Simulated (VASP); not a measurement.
# AlInSb2 (P-4m2) in VASP: a series of runs

The runs below take AlInSb2 through single point, with r2SCAN.

Program: VASP 6.6.1. These are calculated values, not measurements. Logs are shortened: lines on timing, memory, paths and dates and some standing lists are left out, and cuts for length are marked.

## Step 1: The cell of the first run

It takes space group P-4m2 (No. 115, tetragonal). The conventional cell has a = 4.371 Å, b = 4.371 Å, c = 6.158 Å, α = 90.00°, β = 90.00°, γ = 90.00°. Within 3.5 Å of Al (site symmetry -4m2) lie 4 Sb at 2.62 Å. In (site symmetry -4m2) has 4 Sb at 2.73 Å within 3.6 Å. Within 3.5 Å of Sb (site symmetry 2mm) lie 2 Al at 2.62 Å and 2 In at 2.73 Å.

## Step 2: Single point, r2SCAN (strain -0.030 along x and y, -0.030 along z)

The input, POSCAR:

```
AlInSb2
1.0
    4.3709805738      0.0000000000      0.0000000000
    0.0000000000      4.3709805738      0.0000000000
    0.0000000000      0.0000000000      6.1583583003
Al In Sb
1 1 2
Direct
    0.0000000000      0.0000000000      0.0000000000
    0.5000000000      0.5000000000      0.5000000000
    0.0000000000      0.5000000000      0.2333653700
    0.5000000000      0.0000000000      0.7666346300
```

The input, INCAR.step1:

```
  ALGO = Normal
  EDIFF = 1E-4
  ENCUT = 520
  GGA = PE
  ISMEAR = 0
  LASPH = T
  LCHARG = F
  LREAL = F
  LWAVE = T
  NBANDS = 21
  NELM = 80
  PREC = Accurate
  SIGMA = 0.05
```

The input, INCAR.step2:

```
  ALGO = Normal
  EDIFF = 1E-6
  ENCUT = 520
  ISIF = 2
  ISMEAR = 0
  ISTART = 1
  LASPH = T
  LCHARG = F
  LMIXTAU = T
  LREAL = F
  LWAVE = F
  METAGGA = R2SCAN
  NBANDS = 21
  NELM = 80
  PREC = Accurate
  SIGMA = 0.05
```

The input, KPOINTS:

```
k-points
0
Gamma
  6 6 4
```

Potentials or basis: VASP PAW PBE potentials, release 64 (Al, In_d, Sb).

Started as:

```sh
> cat potpaw_PBE.64/Al/POTCAR potpaw_PBE.64/In_d/POTCAR potpaw_PBE.64/Sb/POTCAR > POTCAR
> cp INCAR.step1 INCAR
> mpirun -np 1 vasp_std > vasp.out
> cp INCAR.step2 INCAR
> mpirun -np 1 vasp_std > vasp.out
```

OUTCAR:

```text
EDIFF = 1E-6
   ENCUT = 520
   ISIF = 2
   ISMEAR = 0
   ISTART = 1
   LASPH = T
   LREAL = F
   METAGGA = R2SCAN
   NELM = 80
   PREC = Accurate

 ion  position               nearest neighbor table
   1  0.000  0.000  0.000-   3 2.62   4 2.62   3 2.62   4 2.62
   2  0.500  0.500  0.500-   3 2.73   4 2.73   4 2.73   3 2.73
   3  0.000  0.500  0.233-   1 2.62   1 2.62   2 2.73   2 2.73
   4  0.500  0.000  0.767-   1 2.62   1 2.62   2 2.73   2 2.73

  LATTYP: Found a simple tetragonal cell.
 ALAT       =     4.3709805738
 C/A-ratio  =     1.4089191650

  Lattice vectors:

 A1 = (   4.3709805738,   0.0000000000,   0.0000000000)
 A2 = (   0.0000000000,   4.3709805738,   0.0000000000)
 A3 = (   0.0000000000,   0.0000000000,   6.1583583003)

Analysis of symmetry for initial positions (statically):
=====================================================================
 Subroutine PRICEL returns:
 Original cell was already a primitive cell.

 Routine SETGRP: Setting up the symmetry group for a
 simple tetragonal supercell.

 Subroutine GETGRP returns: Found  8 space group operations
 (whereof  8 operations were pure point group operations)
 out of a pool of 16 trial point group operations.

The static configuration has the point symmetry D_2d.

Analysis of symmetry for dynamics (positions and initial velocities):
=====================================================================
 Subroutine PRICEL returns:
 Original cell was already a primitive cell.

 Routine SETGRP: Setting up the symmetry group for a
 simple tetragonal supercell.

 Subroutine GETGRP returns: Found  8 space group operations
 (whereof  8 operations were pure point group operations)
 out of a pool of 16 trial point group operations.

The dynamic configuration has the point symmetry D_2d.

 Subroutine INISYM returns: Found  8 space group operations
 (whereof  8 operations are pure point group operations),
 and found     1 'primitive' translations

----------------------------------------------------------------------------------------

                                     Primitive cell

  volume of cell :     117.6583

  direct lattice vectors                    reciprocal lattice vectors
     4.370980574  0.000000000  0.000000000     0.228781616  0.000000000  0.000000000
     0.000000000  4.370980574  0.000000000     0.000000000  0.228781616  0.000000000
     0.000000000  0.000000000  6.158358300     0.000000000  0.000000000  0.162380938

  length of vectors
     4.370980574  4.370980574  6.158358300     0.228781616  0.228781616  0.162380938

  position of ions in fractional coordinates (direct lattice)
     0.000000000  0.000000000  0.000000000
     0.500000000  0.500000000  0.500000000
     0.000000000  0.500000000  0.233365370
     0.500000000  0.000000000  0.766634630

  ion indices of the primitive-cell ions
   primitive index   ion index
                 1           1
                 2           2
                 3           3
                 4           4

----------------------------------------------------------------------------------------

 KPOINTS: k-points

Automatic generation of k-mesh.
 Grid dimensions read from file:
 generate k-points for:    6    6    4

 Generating k-lattice:

  Cartesian coordinates                     Fractional coordinates (reciprocal lattice)
     0.038130269  0.000000000  0.000000000     0.166666667  0.000000000  0.000000000
     0.000000000  0.038130269  0.000000000     0.000000000  0.166666667  0.000000000
     0.000000000  0.000000000  0.040595235     0.000000000  0.000000000  0.250000000

  Length of vectors
     0.038130269  0.038130269  0.040595235

  Shift w.r.t. Gamma in fractional coordinates (k-lattice)
     0.000000000  0.000000000  0.000000000

 Subroutine IBZKPT returns following result:
 ===========================================

 Found     30 irreducible k-points:

 Following reciprocal coordinates:
            Coordinates               Weight
  0.000000  0.000000  0.000000      1.000000
  0.166667  0.000000  0.000000      4.000000
  0.333333  0.000000  0.000000      4.000000
  0.500000  0.000000  0.000000      2.000000
  0.166667  0.166667  0.000000      4.000000
  0.333333  0.166667  0.000000      8.000000
[... 16 lines left out ...]
  0.333333  0.000000  0.500000      4.000000
  0.500000  0.000000  0.500000      2.000000
 [... further k-points ...]
   k-points           NKPTS =     30   k-points in BZ     NKDIM =     30   number of bands    NBANDS=     21
   number of dos      NEDOS =    301   number of ions     NIONS =      4
   total plane-waves  NPLWV =  62208
   dimension x,y,z NGX =    36 NGY =   36 NGZ =   48
   dimension x,y,z NGXF=    72 NGYF=   72 NGZF=   96
   ions per type =               1   1   2
   NGX,Y,Z   is equivalent  to a cutoff of  13.69, 13.69, 12.96 a.u.
   NGXF,Y,Z  is equivalent  to a cutoff of  27.38, 27.38, 25.92 a.u.
 SYSTEM =  unknown system
   PREC   = accura    normal or accurate (medium, high low for compatibility)
   ISTART =      1    job   : 0-new  1-cont  2-samecut
   ICHARG =      0    charge: 1-file 2-atom 10-const
   ISPIN  =      1    spin polarized calculation?
   LNONCOLLINEAR =      F non collinear calculations
   LSORBIT =      F    spin-orbit coupling
   LASPH  =      T    aspherical Exc in radial PAW
   ENCUT  =  520.0 eV  38.22 Ry    6.18 a.u.   8.13  8.13 11.45*2*pi/ulx,y,z
   NELM   =     80;   NELMIN=  2; NELMDL=  0     # of ELM steps
   EDIFF  = 0.1E-05   stopping-criterion for ELM
   LREAL  =      F    real-space projection
   EDIFFG = 0.1E-04   stopping-criterion for IOM
   NSW    =      0    number of steps for IOM
   IBRION =     -1    ionic relax: 0-MD 1-quasi-New 2-CG
   NFREE  =      0    steps in history (QN), initial steepest desc. (CG)
   ISIF   =      2    stress and relaxation
   ISYM   =      2    0-nonsym 1-usesym 2-fastsym
   POTIM  = 0.5000    time-step for ionic-motion
   TEBEG  =    0.0;   TEEND  =   0.0 temperature during run
   PSTRESS=    0.0 pullay stress
   NELECT =      26.0000    total number of electrons
   NUPDOWN=      -1.0000    fix difference up-down
   EMIN   =  10.00;   EMAX   =-10.00  energy-range for DOS
   EFERMI =   0.00;   METHOD = LEGACY
   ISMEAR =     0;   SIGMA  =   0.05  broadening in eV -4-tet -1-fermi 0-gaus
   EFERMI_NEDOS =   21; number of points for ismear=-14 and -15
   IALGO  =     38    algorithm
   IMIX   =      4    mixing-type and parameters
     AMIX     =   0.40;   BMIX     =  1.00
     AMIX_MAG =   1.60;   BMIX_MAG =  1.00
  volume/ion in A,a.u.               =      29.41       198.50
  Fermi-wavevector in a.u.,A,eV,Ry     =   0.989749  1.870354 13.328307  0.979603
  Thomas-Fermi vector in A             =   2.121370
   LORBIT       =      0    0 simple, 1 ext, 2 COOP (PROOUT), +10 PAW based schemes
   METAGGA = R2SCAN    functional components
   LHFCALC =     F    Hartree Fock is set to
   AEXX    =    0.0000 exact exchange contribution
   IVDW    =     0    specifies the selected vdW correction
   LEPSILON=     F    determine dielectric tensor
   LRPA    =     F    only Hartree local field effects (RPA)
 non-spin polarized calculation
 Gauss-broadening in eV      SIGMA  =   0.05
  energy-cutoff  :      520.00
  volume of cell :      117.66
 maximum number of plane-waves:      3208
 NGX is ok and might be reduce to    36
   NGX = 17   NGY = 17   NGZ = 23

 number of electron      25.9999992 magnetization

 Free energy of the ion-electron system (eV)
  ---------------------------------------------------
  ext. energy  EPLUGINS =         0.00000000
  ---------------------------------------------------
  free energy    TOTEN  =       -81.49078234 eV

  energy without entropy =      -81.49078234  energy(sigma->0) =      -81.49078234

 E-fermi :   5.8082     XC(G=0):  -9.4627

 val. band max:        5.5315079299   @ k =   0.0000   0.0000   0.0000
 cond. band min:       6.5945553813   @ k =   0.5000   0.5000   0.0000
 fundamental gap:      1.0630474515
 Fermi energy:         5.8082061436

 k-point     1 :       0.0000    0.0000    0.0000
  band No.  band energies     occupation
      1      -9.6480      2.00000
      2      -9.5588      2.00000
      3      -9.5588      2.00000
      4      -9.4769      2.00000
      5      -9.4580      2.00000
      6      -6.0689      2.00000
[... 13 lines left out ...]
     20      12.2806      0.00000
     21      13.6278      0.00000

 k-point     2 :       0.1667    0.0000    0.0000
  band No.  band energies     occupation
      1      -9.6409      2.00000
      2      -9.5698      2.00000
      3      -9.5580      2.00000
      4      -9.4741      2.00000
      5      -9.4612      2.00000
      6      -5.8738      2.00000
[... 13 lines left out ...]
     20      12.5672      0.00000
     21      13.1306      0.00000

 k-point     3 :       0.3333    0.0000    0.0000
  band No.  band energies     occupation
      1      -9.6319      2.00000
      2      -9.5869      2.00000
      3      -9.5565      2.00000
      4      -9.4679      2.00000
      5      -9.4676      2.00000
      6      -5.3237      2.00000
[... 13 lines left out ...]
     20      11.6529      0.00000
     21      12.3568      0.00000

 k-point     4 :       0.5000    0.0000    0.0000
  band No.  band energies     occupation
      1      -9.6326      2.00000
      2      -9.5904      2.00000
      3      -9.5557      2.00000
      4      -9.4708      2.00000
      5      -9.4643      2.00000
      6      -4.6088      2.00000
[... 13 lines left out ...]
     20      11.1664      0.00000
     21      11.3171      0.00000

 k-point     5 :       0.1667    0.1667    0.0000
  band No.  band energies     occupation
      1      -9.6349      2.00000
      2      -9.5774      2.00000
      3      -9.5580      2.00000
      4      -9.4719      2.00000
      5      -9.4646      2.00000
      6      -5.6806      2.00000
[... 13 lines left out ...]
     20      11.8784      0.00000
     21      12.0320      0.00000
[... 382 lines left out ...]
     20      11.7055      0.00000
     21      11.7055      0.00000

 k-point    22 :       0.1667    0.0000    0.5000
  band No.  band energies     occupation
      1      -9.6442      2.00000
      2      -9.5705      2.00000
      3      -9.5587      2.00000
      4      -9.4722      2.00000
      5      -9.4612      2.00000
      6      -5.0891      2.00000
[... 13 lines left out ...]
     20      10.8445      0.00000
     21      11.1177      0.00000

 k-point    23 :       0.3333    0.0000    0.5000
  band No.  band energies     occupation
      1      -9.6357      2.00000
      2      -9.5874      2.00000
      3      -9.5570      2.00000
      4      -9.4676      2.00000
      5      -9.4660      2.00000
      6      -4.7223      2.00000
[... 13 lines left out ...]
     20      11.8125      0.00000
     21      12.4229      0.00000

 k-point    24 :       0.5000    0.0000    0.5000
  band No.  band energies     occupation
      1      -9.6365      2.00000
      2      -9.5909      2.00000
      3      -9.5562      2.00000
      4      -9.4708      2.00000
      5      -9.4626      2.00000
      6      -4.4924      2.00000
[... 13 lines left out ...]
     20      12.0735      0.00000
     21      12.4180      0.00000

 [... further k-points ...]
[... 5 lines left out ...]
  --------------------------------------------------------------------------------------
  -------------------------------------------------------------------------------------
  Total        4.0639640      4.0639640      4.1107421      0.0000000      0.0000000      0.0000000
  in kB       55.3398181     55.3398181     55.9768053      0.0000000      0.0000000      0.0000000
  external PRESSURE =      55.5521471 kB  Pullay stress =       0.0000000 kB

 VOLUME and BASIS-vectors are now :
 -----------------------------------------------------------------------------
  energy-cutoff  :      520.00
  volume of cell :      117.66
      direct lattice vectors                 reciprocal lattice vectors
     4.370980574  0.000000000  0.000000000     0.228781616  0.000000000  0.000000000
     0.000000000  4.370980574  0.000000000     0.000000000  0.228781616  0.000000000
     0.000000000  0.000000000  6.158358300     0.000000000  0.000000000  0.162380938

 POSITION                                       TOTAL-FORCE (eV/Angst)
 -----------------------------------------------------------------------------------
      0.00000      0.00000      0.00000        -0.000000      0.000000      0.000000
      2.18549      2.18549      3.07918        -0.000000      0.000000      0.000000
      0.00000      2.18549      1.43715         0.000000      0.000000     -0.076698
      2.18549      0.00000      4.72121        -0.000000     -0.000000      0.076698
 -----------------------------------------------------------------------------------
    total drift:                                0.000000      0.000000      0.000000

  FREE ENERGIE OF THE ION-ELECTRON SYSTEM (eV)
  ---------------------------------------------------
  free  energy   TOTEN  =       -81.4907823399 eV

  energy  without entropy=      -81.4907823399  energy(sigma->0) =      -81.49078234
```

Wall time 98 s (1 thread of Intel Xeon 6975P-C (Granite Rapids), shared host); peak memory 0.3 GiB.

What came out:

| Quantity | Value |
| --- | --- |
| Free energy | -81.4908 eV |
| Pressure | 5.6 GPa |
| Largest force | 0.077 eV/Å |
| Band gap on the k mesh | 1.06 eV (least direct gap 1.50 eV) |

Forces in eV/Å, atoms in the order of the input:
```
Al   0.000  0.000  0.000
In   0.000  0.000  0.000
Sb   0.000  0.000 -0.077
Sb   0.000  0.000  0.077
```

Caveat: the cell differs from its parent crystal (strain -0.030 along x and y, -0.030 along z); the cell stands under pressure; the PAW data sets were made with another functional, which shifts forces and pressure a little; spin-orbit coupling is left out, which moves the levels of the heavy elements. A k mesh can miss the band edges.

(Part 1 of 2 ends here.)
